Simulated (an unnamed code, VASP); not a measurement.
# TiSi2 in two plane-wave programs

Aim: how closely do two programs agree when they are given the same cell, functional and k mesh? Of the first pair: The structure shown is the end of the unnamed-code relaxation below.

Main program and level: unnamed code; plane waves, with VASP 6.6.1 beside it; LDA.

### 1. Starting point

Symmetry: Cmcm, No. 63, orthorhombic system. The conventional cell has a = 3.467 Å, b = 13.129 Å, c = 3.514 Å, α = 90.00°, β = 90.00°, γ = 90.00°. Si has 2 Si at 2.37 Å and 6 Ti at 2.53 to 2.75 Å nearest. Nearest to Si lie 4 Si at 2.47 Å and 4 Ti at 2.61 Å. Nearest to Ti lie 10 Si at 2.53 to 2.75 Å. Farther neighbours are not listed.

Structure file:

```cif
data_structure
_symmetry_space_group_name_H-M 'P 1'
_symmetry_Int_Tables_number 1
_cell_length_a 6.7897
_cell_length_b 6.7897
_cell_length_c 3.5143
_cell_angle_alpha 90.000
_cell_angle_beta 90.000
_cell_angle_gamma 150.418
_cell_volume 79.98
loop_
_atom_site_label
_atom_site_type_symbol
_atom_site_fract_x
_atom_site_fract_y
_atom_site_fract_z
_atom_site_occupancy
Si1 Si 0.56035 0.43965 0.75000 1
Si2 Si 0.43965 0.56035 0.25000 1
Si3 Si 0.24952 0.75048 0.75000 1
Si4 Si 0.75048 0.24952 0.25000 1
Ti5 Ti 0.89790 0.10210 0.75000 1
Ti6 Ti 0.10210 0.89790 0.25000 1
```

### 2. The unnamed code: relaxation, LDA

The unnamed code runs on its PAW soft_1 files.

This run makes the geometry at which the two programs are then compared.

The input, input.yaml:

```yaml
crystal:
  lattice:
    - [1.7312698198, -6.5849000997, 0.0]
    - [1.7312698198, 6.5849000997, 0.0]
    - [0.0, 0.0, 3.5078269287]
  atoms:
    - { symbol: Si, position: [0.5598401744, 0.4401598256, 0.75] }
    - { symbol: Si, position: [0.4401598256, 0.5598401744, 0.25] }
    - { symbol: Si, position: [0.2495941797, 0.7504058203, 0.75] }
    - { symbol: Si, position: [0.7504058203, 0.2495941797, 0.25] }
    - { symbol: Ti, position: [0.8975002789, 0.1024997211, 0.75] }
    - { symbol: Ti, position: [0.1024997211, 0.8975002789, 0.25] }
kpoints:
  mp_grid: { grid: [12, 12, 12] }
hamiltonian:
  xc: lda
  pseudopotentials: { kind: paw, paw: { folder: soft_1 }, xc_functional: pbe }
scf:
  occupations: { method: methfessel_paxton, width: 0.2 }
output:
  forces: true
  stress: true
  eigenvalues: true
relax:
  adjacent_minimum: "off"
  f_tol: 0.001
  max_steps: 60
  cell: { stress_tol: 0.01, fix: [volume] }
```

The run is started by

```console
$ dft run input.yaml --threads 4 --pin off --max-ram 16384MiB --backend cpu --events-out ev --progress --plain --runs-dir out
```

Numbers of over 12 decimals in the logs are rounded to 6 here.

The program printed:

```text
Engine: dft, x86_64-unknown-linux-gnu
Pseudopotentials: kind: paw
Pseudopotential: Si, paw, valence charge 4, recommended cutoff 420 eV (normal), soft_1/Si.paw
Pseudopotential: Ti, paw, valence charge 12, recommended cutoff 420 eV (normal), soft_1/Ti.paw
Functional definition: SPW92
  exchange = slater_x
  correlation = pw_c
Crystal: 6 atoms, lattice volume = 79.980 Å³
Basis set: ecut = 420 eV, 1565 PW (Γ)
Bands: 26, of which v1, the nominal top of the filled ones, is band 20 counted from 1 (19 counted from 0)
Symmetry: 8 space group operations
Space group: Cmcm (ITA 63), of the structure as read, at distance tolerance 4.3e-5 Å
k-points: 301 of 1728
Non-local potential: Si, projectors of the file, l = 0: 2, l = 1: 2, l = 2: 1
Non-local potential: Ti, projectors of the file, l = 0: 3, l = 1: 2, l = 2: 3, l = 3: 1
PAW form: soft (Blöchl's): semilocal exchange-correlation on the pseudo side does not see the compensation charge
PAW frozen core: Si, regenerated for the run's functional, and the local potential with it (the file was generated under x = pbe(κ = 0.804, μ = 0.219515), c = pbe(β = 0.066725))
PAW frozen core: Ti, regenerated for the run's functional, and the local potential with it (the file was generated under x = pbe(κ = 0.804, μ = 0.219515), c = pbe(β = 0.066725))
PAW one-centre angular grid: Si, 110 points (default); XC on 64 Gauss nodes
PAW one-centre angular grid: Ti, 590 points (default); XC on 64 Gauss nodes
Initial density: superposition of atomic densities (chi_scale 0.1, normalization cell, long waves kept (reshape's long-wave potential 0.03 eV rms))
Initial wavefunctions: pseudopotential atomic-orbital guess
Functional: x = slater, c = lda
SCF iter   1: F=—  HF=-7339.963927 eV  |F-HF|=—  |Δ(HF+E_count)|=         —  Δρ=3.80e-2  dr2=2.91e0  ethr=3.10e-3  ⟨swp⟩=6.0  Hψ=35643  notcnv=0
preconditioner: auto → Kerker (q_TF=auto, 2.431 Å⁻¹)  [metal: Δε(μ)=0.003 eV  Ē_g=6.576 eV  σ=0.200 eV  W_gap=0.01  n_scr=18 (ndim 8)  ℏωp=20.3 eV  f_vac=0.000  D(μ)=1.67/eV (n_scr^D=10)]
SCF iter   2: F=—  HF=-7339.547223 eV  |F-HF|=—  |Δ(HF+E_count)|=   4.17e-1  S|Δr|=    0.00e0  Δρ=2.33e-2  dr2=1.10e0  ethr=3.10e-3  ⟨swp⟩=1.8  Hψ=10809  notcnv=0  defer=143
SCF iter   3: F=—  HF=-7339.281089 eV  |F-HF|=—  |Δ(HF+E_count)|=   2.66e-1  S|Δr|=    0.00e0  Δρ=3.08e-3  dr2=1.84e-2  ethr=2.76e-3  ⟨swp⟩=2.2  Hψ=11974  notcnv=0  defer=145
SCF iter   4: F=—  HF=-7339.277461 eV  |F-HF|=—  |Δ(HF+E_count)|=   3.63e-3  S|Δr|=    0.00e0  Δρ=1.18e-3  dr2=1.48e-3  ethr=4.61e-5  ⟨swp⟩=2.2  Hψ=12678  notcnv=0  defer=165
SCF iter   5: F=—  HF=-7339.277153 eV  |F-HF|=—  |Δ(HF+E_count)|=   3.09e-4  S|Δr|=    0.00e0  Δρ=2.34e-4  dr2=7.71e-5  ethr=3.70e-6  ⟨swp⟩=2.0  Hψ=9752  notcnv=0  defer=165
SCF iter   6: F=—  HF=-7339.277135 eV  |F-HF|=—  |Δ(HF+E_count)|=   1.80e-5  S|Δr|=    0.00e0  Δρ=4.23e-5  dr2=1.20e-6  ethr=1.93e-7  ⟨swp⟩=2.2  Hψ=10414  notcnv=0  defer=190
SCF iter   7: F=-7339.277134 eV  HF=-7339.277134 eV  |F-HF|=3.04e-8  |Δ(HF+E_count)|=   4.64e-7  S|Δr|=    0.00e0  Δρ=9.83e-6  dr2=4.45e-8  ethr=2.50e-10  ⟨swp⟩=8.8  Hψ=38372  notcnv=0
SCF 1 converged in 7 iterations: F = -7339.277134 eV  dr2 = 4.45e-8
  greatest PAW one-centre occupation: 0.998 electrons in one spin orbital (limit 2), on the Ti atom at site 5 (counted from 0), in its partial waves of l = 0
relax step   1: F+E_penalty+E_count = -7339.27713407 eV  Δ(F+E_penalty+E_count) = +0.000e0 eV  max|allowed force component| = 6.648e-2 eV/Å  Δτ_max = 0.0000 Å  P = +3.289 GPa  Ω = 79.980 Å³  fix = [volume]  reactions: volume +3.289 GPa  (7 SCF iters, dr2 threshold 1.00e-7 eV, accepted)
[...]
relax step   3: F+E_penalty+E_count = -7339.27841513 eV  Δ(F+E_penalty+E_count) = -1.313e-4 eV  max|allowed force component| = 1.711e-2 eV/Å  Δτ_max = 0.0018 Å  P = +3.040 GPa  Ω = 79.980 Å³  fix = [volume]  reactions: volume +3.040 GPa  (4 SCF iters, dr2 threshold 1.13e-7 eV, accepted)
[...]
relax step   4: F+E_penalty+E_count = -7339.27843914 eV  Δ(F+E_penalty+E_count) = -2.400e-5 eV  max|allowed force component| = 1.543e-3 eV/Å  Δτ_max = 0.0013 Å  P = +3.029 GPa  Ω = 79.980 Å³  fix = [volume]  reactions: volume +3.029 GPa  (4 SCF iters, dr2 threshold 1.83e-8 eV, accepted)
[...]
relax step   5: F+E_penalty+E_count = -7339.27843939 eV  Δ(F+E_penalty+E_count) = -2.521e-7 eV  max|allowed force component| = 2.930e-4 eV/Å  Δτ_max = 0.0001 Å  P = +3.028 GPa  Ω = 79.980 Å³  energy of the carried Pulay correction = -1.831e-18 eV  fix = [volume]  reactions: volume +3.028 GPa  (4 SCF iters, dr2 threshold 2.91e-10 eV, accepted)
[...]
relax step   6: F+E_penalty+E_count = -7339.27843884 eV  Δ(F+E_penalty+E_count) = +5.477e-7 eV  max|allowed force component| = 2.833e-4 eV/Å  Δτ_max = 0.0000 Å  P = +3.028 GPa  Ω = 79.980 Å³  fix = [volume]  reactions: volume +3.028 GPa  stress off target by 6.06e-3 GPa on what of the cell is left free  SCF on the basis re-selected at this cell (its energy is not comparable with the rows above)  (5 SCF iters)
basis re-selected at this cell: Δ(F+E_penalty+E_count) = +5.477e-7 eV, ΔP = +0.000 GPa vs the last step (what re-selecting the basis moved, of the pressure what is left beyond the Pulay correction that the steps carried, after the strain that the cell walked since its last selection, with what the two solves' SCF thresholds leave and, on support functions, any second-order correction that the steps lacked; it is no m [...]
SCF converged after 5 iterations
Stability not checked: this state was not tested for a lower state beside it, because cold or Methfessel-Paxton smearing, or corrected tetrahedra, fill the levels in a way that the test cannot read (fill_not_monotonic; see scf.lower_state_search)
Free energy (F): -7339.278439 eV
Harris-Foulkes:  -7339.278439 eV  (|F-HF|=9.09e-13)
Internal energy: -7339.278074 eV  (E = F + TS)
E sigma→0 (E₀):  -7339.278348 eV
Entropy (-TS):   -0.000364 eV (-0.061 meV/atom)
Fermi energy:    13.602595 eV
--- Per-component energies (eV) ---
  E_band       = -192.582833
  E_kinetic    = 745.193710
  E_local      = -2127.044348  (includes V_loc(G=0)·N_el)
  E_nonlocal   = 227.034853
  E_hartree    = 909.023737
  E_xc         = -464.986475
  E_vxc        = -496.247271  (∫ρ·V_xc dr)
  E_paw        = -3929.060360  (= ΣΔE_a)
  E_vpaw       = -359.567210  (= ΣTr[D̂ρ^β])
  E_aug_tail   = -0.000031  (compensation charges beyond the density's cutoff)
  E_ewald      = -2700.428386
  E_core_change = 0.989225  (= ΣΔE_core)
  E_smearing   = -0.000364  (= −TS)
  E_closure    = 0.000000  (closes the sum)
  Σ components = -7339.278439   (vs F -7339.278439, Δ=0.00e0)
--- Forces (eV/Å), atoms counted from 1 ---
  atom   1  Si    -0.00000000     0.00028327     0.00000000
  atom   2  Si     0.00000000    -0.00028327    -0.00000000
  atom   3  Si     0.00000000    -0.00003195    -0.00000000
  atom   4  Si    -0.00000000     0.00003195     0.00000000
  atom   5  Ti     0.00000000    -0.00002024    -0.00000000
  atom   6  Ti    -0.00000000     0.00002024     0.00000000
  max |Σ_I F_I| component: 1.39e-17 eV/Å
--- Stress (GPa, compression-positive) ---
        3.034151      -0.000000       0.000000
       -0.000000       3.025709       0.000000
        0.000000       0.000000       3.024423
  P = ⅓ Tr σ = 3.0281 GPa (30.281 kbar)
--- Band table (eV; the first three rows and the last of 301) ---
  k-point 0: bands = [... 16 lower, 11.3445, 11.5543, 11.6132, 14.0407, 14.4489, 14.5180, 14.5582, 14.9990, ... 2 higher]
  k-point 1: bands = [... 16 lower, 11.3795, 11.5382, 11.8491, 13.8654, 14.1961, 14.3943, 14.8591, 15.2485, ... 2 higher]
  k-point 2: bands = [... 16 lower, 11.4842, 11.6478, 12.4095, 13.5084, 13.9296, 14.1611, 15.2784, 15.4060, ... 2 higher]
  k-point 300: bands = [... 16 lower, 11.4246, 11.4246, 12.6822, 12.6822, 14.2477, 14.2477, 15.3264, 15.3264, ... 2 higher]
--- Relaxed structure (5 steps of the walk, 5 accepted, 1 SCFs on fresh bases) ---
  F+E_penalty+E_count = -7339.27843884 eV   max|allowed force component| = 2.833e-4 eV/Å   (the final SCF, on the basis selected at the relaxed cell)
  cell:  # Å, volume = 79.9801 Å³
    - [1.733374, -6.564731, -2.945847273433086e-19]
    - [1.733374, 6.564731, -2.945847273433089e-19]
    - [-5.968753267344432e-19, 0, 3.514333]
  atoms:
    - { symbol: Si, position: [0.560348, 0.439652, 0.750000] }
    - { symbol: Si, position: [0.439652, 0.560348, 0.250000] }
    - { symbol: Si, position: [0.249520, 0.750480, 0.750000] }
    - { symbol: Si, position: [0.750480, 0.249520, 0.250000] }
    - { symbol: Ti, position: [0.897903, 0.102097, 0.750000] }
    - { symbol: Ti, position: [0.102097, 0.897903, 0.250000] }
```

The job ended after 43 s (4 threads of Intel Xeon Platinum 8259CL at 2.50GHz (Skylake/Cascade Lake), shared host; peak memory 0.84 GiB).

### 3. VASP: single point, LDA, cell relaxed in part, pair 1

The same cell, functional (in two slightly different forms), mesh and smearing now go to VASP, with its own data sets.

Lines of VASP's logs that name or quote its potential files are left out.

The input, INCAR:

```
SYSTEM = TiSi2
PREC = Accurate
ENCUT = 500
EDIFF = 1E-06
NELM = 120
ISMEAR = 1
SIGMA = 0.2
LREAL = .FALSE.
ALGO = Normal
GGA = PW92
NBANDS = 26
LASPH = .TRUE.
LORBIT = 11
LWAVE = .FALSE.
LCHARG = .FALSE.
ISIF = 2
GGA_COMPAT = .FALSE.
KPAR = 2
```

The input, POSCAR:

```
TiSi2
1.0
    1.7333738889     -6.5647314725      0.0000000000
    1.7333738889      6.5647314725      0.0000000000
    0.0000000000      0.0000000000      3.5143328358
Si Ti
4 2
Direct
    0.5603481456      0.4396518544      0.7500000000
    0.4396518544      0.5603481456      0.2500000000
    0.2495201501      0.7504798499      0.7500000000
    0.7504798499      0.2495201501      0.2500000000
    0.8979033515      0.1020966485      0.7500000000
    0.1020966485      0.8979033515      0.2500000000
```

The input, KPOINTS:

```
Automatic mesh
0
Gamma
12 12 12
0 0 0
```

PAW data sets: Si and Ti_sv (LDA family, release 64).

The run is started by

```console
$ mpirun -np 2 vasp_std
```

The program printed:

```text
[banner, memory and clock lines left out]
running    2 mpi-ranks, on    1 nodes
 distrk:  each k-point on    1 cores,    2 groups
 distr:  one band on    1 cores,    1 groups

 POSCAR found type information on POSCAR SiTi
 POSCAR found :  2 types and       6 ions
|                                                                             |
|               ----> ADVICE to this user running VASP <----                  |
|                                                                             |
|     You enforced a specific xc type in the INCAR file but a different       |
|     [... a line on the potential file left out ...]
|     I HOPE YOU KNOW WHAT YOU ARE DOING!                                     |
|                                                                             |

 LDA part: xc-table for (Slater(with rela. corr.)+PW92), standard interpolation
 POSCAR, INCAR and KPOINTS ok, starting setup
 FFT: planning ... GRIDC
 FFT: planning ... GRID_SOFT
 FFT: planning ... GRID
 WAVECAR not read
 entering main loop
       N       E                     dE             d eps       ncg     rms          rms(c)
DAV:   1     0.383943278174E+03    0.38394E+03   -0.18929E+04 15676   0.160E+03
DAV:   2     0.269902746626E+00   -0.38367E+03   -0.37713E+03 15686   0.462E+02
DAV:   3    -0.450970797155E+02   -0.45367E+02   -0.44741E+02 27200   0.130E+02
DAV:   4    -0.482788759635E+02   -0.31818E+01   -0.31673E+01 21672   0.322E+01
DAV:   5    -0.484631163920E+02   -0.18424E+00   -0.18416E+00 24312   0.670E+00    0.201E+01
DAV:   6    -0.456582282192E+02    0.28049E+01   -0.38760E+01 21928   0.451E+01    0.754E+00
DAV:   7    -0.450604687234E+02    0.59776E+00   -0.94079E+00 21134   0.226E+01    0.599E+00
DAV:   8    -0.449557127729E+02    0.10476E+00   -0.80538E-01 21006   0.665E+00    0.924E-01
DAV:   9    -0.449578653989E+02   -0.21526E-02   -0.58138E-02 23672   0.168E+00    0.618E-01
DAV:  10    -0.449583147047E+02   -0.44931E-03   -0.89948E-03 22454   0.793E-01    0.178E-01
DAV:  11    -0.449583074201E+02    0.72846E-05   -0.12416E-03 21496   0.269E-01    0.295E-02
DAV:  12    -0.449583039892E+02    0.34308E-05   -0.13074E-04 23552   0.844E-02    0.880E-03
DAV:  13    -0.449583031897E+02    0.79951E-06   -0.73964E-06 18062   0.242E-02
   1 F= -.44958303E+02 E0= -.44958178E+02  d E =-.374325E-03
```

From OUTCAR (step 3):

```text
ion  position               nearest neighbor table
   1  0.560  0.440  0.750-   2 2.37   2 2.37   6 2.53   6 2.53   6 2.53   6 2.53   5 2.75   5 2.75
                             3 3.03   3 3.03   4 3.05   4 3.05
   2  0.440  0.560  0.250-   1 2.37   1 2.37   5 2.53   5 2.53   5 2.53   5 2.53   6 2.75   6 2.75
                             4 3.03   4 3.03   3 3.05   3 3.05
   3  0.250  0.750  0.750-   4 2.47   4 2.47   4 2.47   4 2.47   5 2.61   5 2.61   6 2.61   6 2.61
                             1 3.03   1 3.03   2 3.05   2 3.05
   4  0.750  0.250  0.250-   3 2.47   3 2.47   3 2.47   3 2.47   6 2.61   6 2.61   5 2.61   5 2.61
                             2 3.03   2 3.03   1 3.05   1 3.05
   5  0.898  0.102  0.750-   2 2.53   2 2.53   2 2.53   2 2.53   3 2.61   3 2.61   4 2.61   4 2.61
                             1 2.75   1 2.75
   6  0.102  0.898  0.250-   1 2.53   1 2.53   1 2.53   1 2.53   4 2.61   4 2.61   3 2.61   3 2.61
                             2 2.75   2 2.75

  LATTYP: Found a base centered orthorhombic cell.
 ALAT       =     3.4667477778
 B/A-ratio  =     3.7872564682
 C/A-ratio  =     1.0137261379

 Subroutine GETGRP returns: Found  8 space group operations
 (whereof  4 operations were pure point group operations)

The static configuration has the point symmetry C_2h.
 The point group associated with its full space group is D_2h.

 Found    301 irreducible k-points:

   k-points           NKPTS =    301   k-points in BZ     NKDIM =    301   number of bands    NBANDS=     26

   dimension x,y,z NGX =    50 NGY =   50 NGZ =   28
   dimension x,y,z NGXF=   100 NGYF=  100 NGZF=   56

   ENCUT  =  500.0 eV  36.75 Ry    6.06 a.u.  12.38 12.38  6.41*2*pi/ulx,y,z

   NELECT =      40.0000    total number of electrons

 k-points in reciprocal lattice and weights: Automatic mesh
   0.00000000  0.00000000  0.00000000       0.001
   0.08333333  0.00000000  0.00000000       0.002
   0.16666667  0.00000000  0.00000000       0.002
   0.25000000  0.00000000  0.00000000       0.002
   0.33333333  0.00000000  0.00000000       0.002
   0.41666667  0.00000000  0.00000000       0.002
   0.50000000  0.00000000  0.00000000       0.001
   0.08333333  0.08333333  0.00000000       0.001
   0.16666667  0.08333333  0.00000000       0.002
[...]
-0.41666667  0.41666667  0.50000000       0.001
   0.50000000  0.50000000  0.50000000       0.001

 average (electrostatic) potential at core
       1 -79.9208       2 -79.9208       3 -80.0126       4 -80.0126       5 -69.2725
       6 -69.2725

 E-fermi :  11.2339

 k-point     1 :       0.0000    0.0000    0.0000
  band No.  band energies     occupation
    ...
     15       8.5774      2.00000
     16       8.6951      2.00000
     17       8.9799      2.00000
     18       9.1952      2.00000
     19       9.2536      2.00000
     20      11.6681     -0.00884
     21      12.0761     -0.00000
     22      12.1469     -0.00000
     23      12.2025     -0.00000
     24      12.6303     -0.00000
    ...

 k-point     2 :       0.0833    0.0000    0.0000
  band No.  band energies     occupation
    ...
     15       8.2825      2.00000
     16       8.6318      2.00000
     17       8.8489      2.00000
     18       9.4261      2.00000
     19       9.5451      2.00000
     20      11.6865     -0.00625
     21      11.7765     -0.00085
     22      12.1926     -0.00000
     23      12.2355     -0.00000
     24      12.5191     -0.00000
    ...

 k-point     3 :       0.1667    0.0000    0.0000
  band No.  band energies     occupation
    ...
     16       8.5169      2.00000
     17       8.6979      2.00000
     18       9.6440      2.00000
     19       9.9191      2.00000
     20      11.1303      1.75934
     21      11.8611     -0.00009
     22      12.1942     -0.00000
     23      12.3000     -0.00000
     24      12.3897     -0.00000
     25      13.0404     -0.00000
    ...

  Total        1.5402486      1.5171404      1.5361074      0.0000000      0.0000000      0.0000000
  in kB       30.8545551     30.3916476     30.7715996      0.0000000      0.0000000      0.0000000
  external PRESSURE =      30.6726008 kB  Pullay stress =       0.0000000 kB

  energy-cutoff  :      500.00
  volume of cell :       79.98
      direct lattice vectors                 reciprocal lattice vectors
     1.733373889 -6.564731473  0.000000000     0.288454789 -0.076164578  0.000000000
     1.733373889  6.564731473  0.000000000     0.288454789  0.076164578  0.000000000
     0.000000000  0.000000000  3.514332836     0.000000000  0.000000000  0.284549030

 POSITION                                       TOTAL-FORCE (eV/Angst)
 -----------------------------------------------------------------------------------
      1.73337     -0.79234      2.63575         0.000000      0.007365     -0.000000
      1.73337      0.79234      0.87858         0.000000     -0.007365     -0.000000
      1.73337      3.28867      2.63575         0.000000      0.000023     -0.000000
      1.73337     -3.28867      0.87858         0.000000     -0.000023     -0.000000
      1.73337     -5.22426      2.63575         0.000000      0.000453      0.000000
      1.73337      5.22426      0.87858         0.000000     -0.000453     -0.000000
 -----------------------------------------------------------------------------------
    total drift:                                0.000000      0.000000      0.000000

  FREE ENERGIE OF THE ION-ELECTRON SYSTEM (eV)
  ---------------------------------------------------
  free  energy   TOTEN  =       -44.9583031897 eV

  energy  without entropy=      -44.9579288648  energy(sigma->0) =      -44.95817841

 total charge
# of ion       s       p       d       tot
------------------------------------------
    1        0.778   0.951   0.000   1.729
    2        0.778   0.951   0.000   1.729
    3        0.755   0.928   0.000   1.683
    4        0.755   0.928   0.000   1.683
    5        2.174   6.164   2.205  10.543
    6        2.174   6.164   2.205  10.543
--------------------------------------------------
tot          7.414  16.087   4.410  27.910

[... 3 further parts left out ...]
```

The run ends at a pressure of 3.07 GPa, with forces up to 0.0074 eV/Å.

### 4. Differences

Known differences besides the potentials themselves: the cutoff is 420 eV in the unnamed code and 500 eV in VASP; VASP's log shows a relativistic correction to its local exchange, the unnamed code's none; the unnamed code's pressure holds a Pulay correction, VASP's none. Total energies have different zeros and are not compared.

The two programs side by side:

| quantity | unnamed code | VASP | difference |
| --- | --- | --- | --- |
| pressure (GPa) | 3.03 | 3.07 | -0.04 |

The largest component of a force difference here is 7 meV/Å.

(Continued in part 2 of 2.)

[Lines on the potential files, build, host, timing and source positions are cut from VASP's logs without a mark.]

[Logs are printed without paths, hosts, clocks, repeated set-up lines and the standing remarks that a program may print on its own settings, such as how far it seeks lower states.]

[Hosts, paths, dates, database ids (printed as entryN), source tags and the programs' standing remarks are cut or masked in the printed files.]

[VASP runs that did not converge can be left out without a line of their own.]
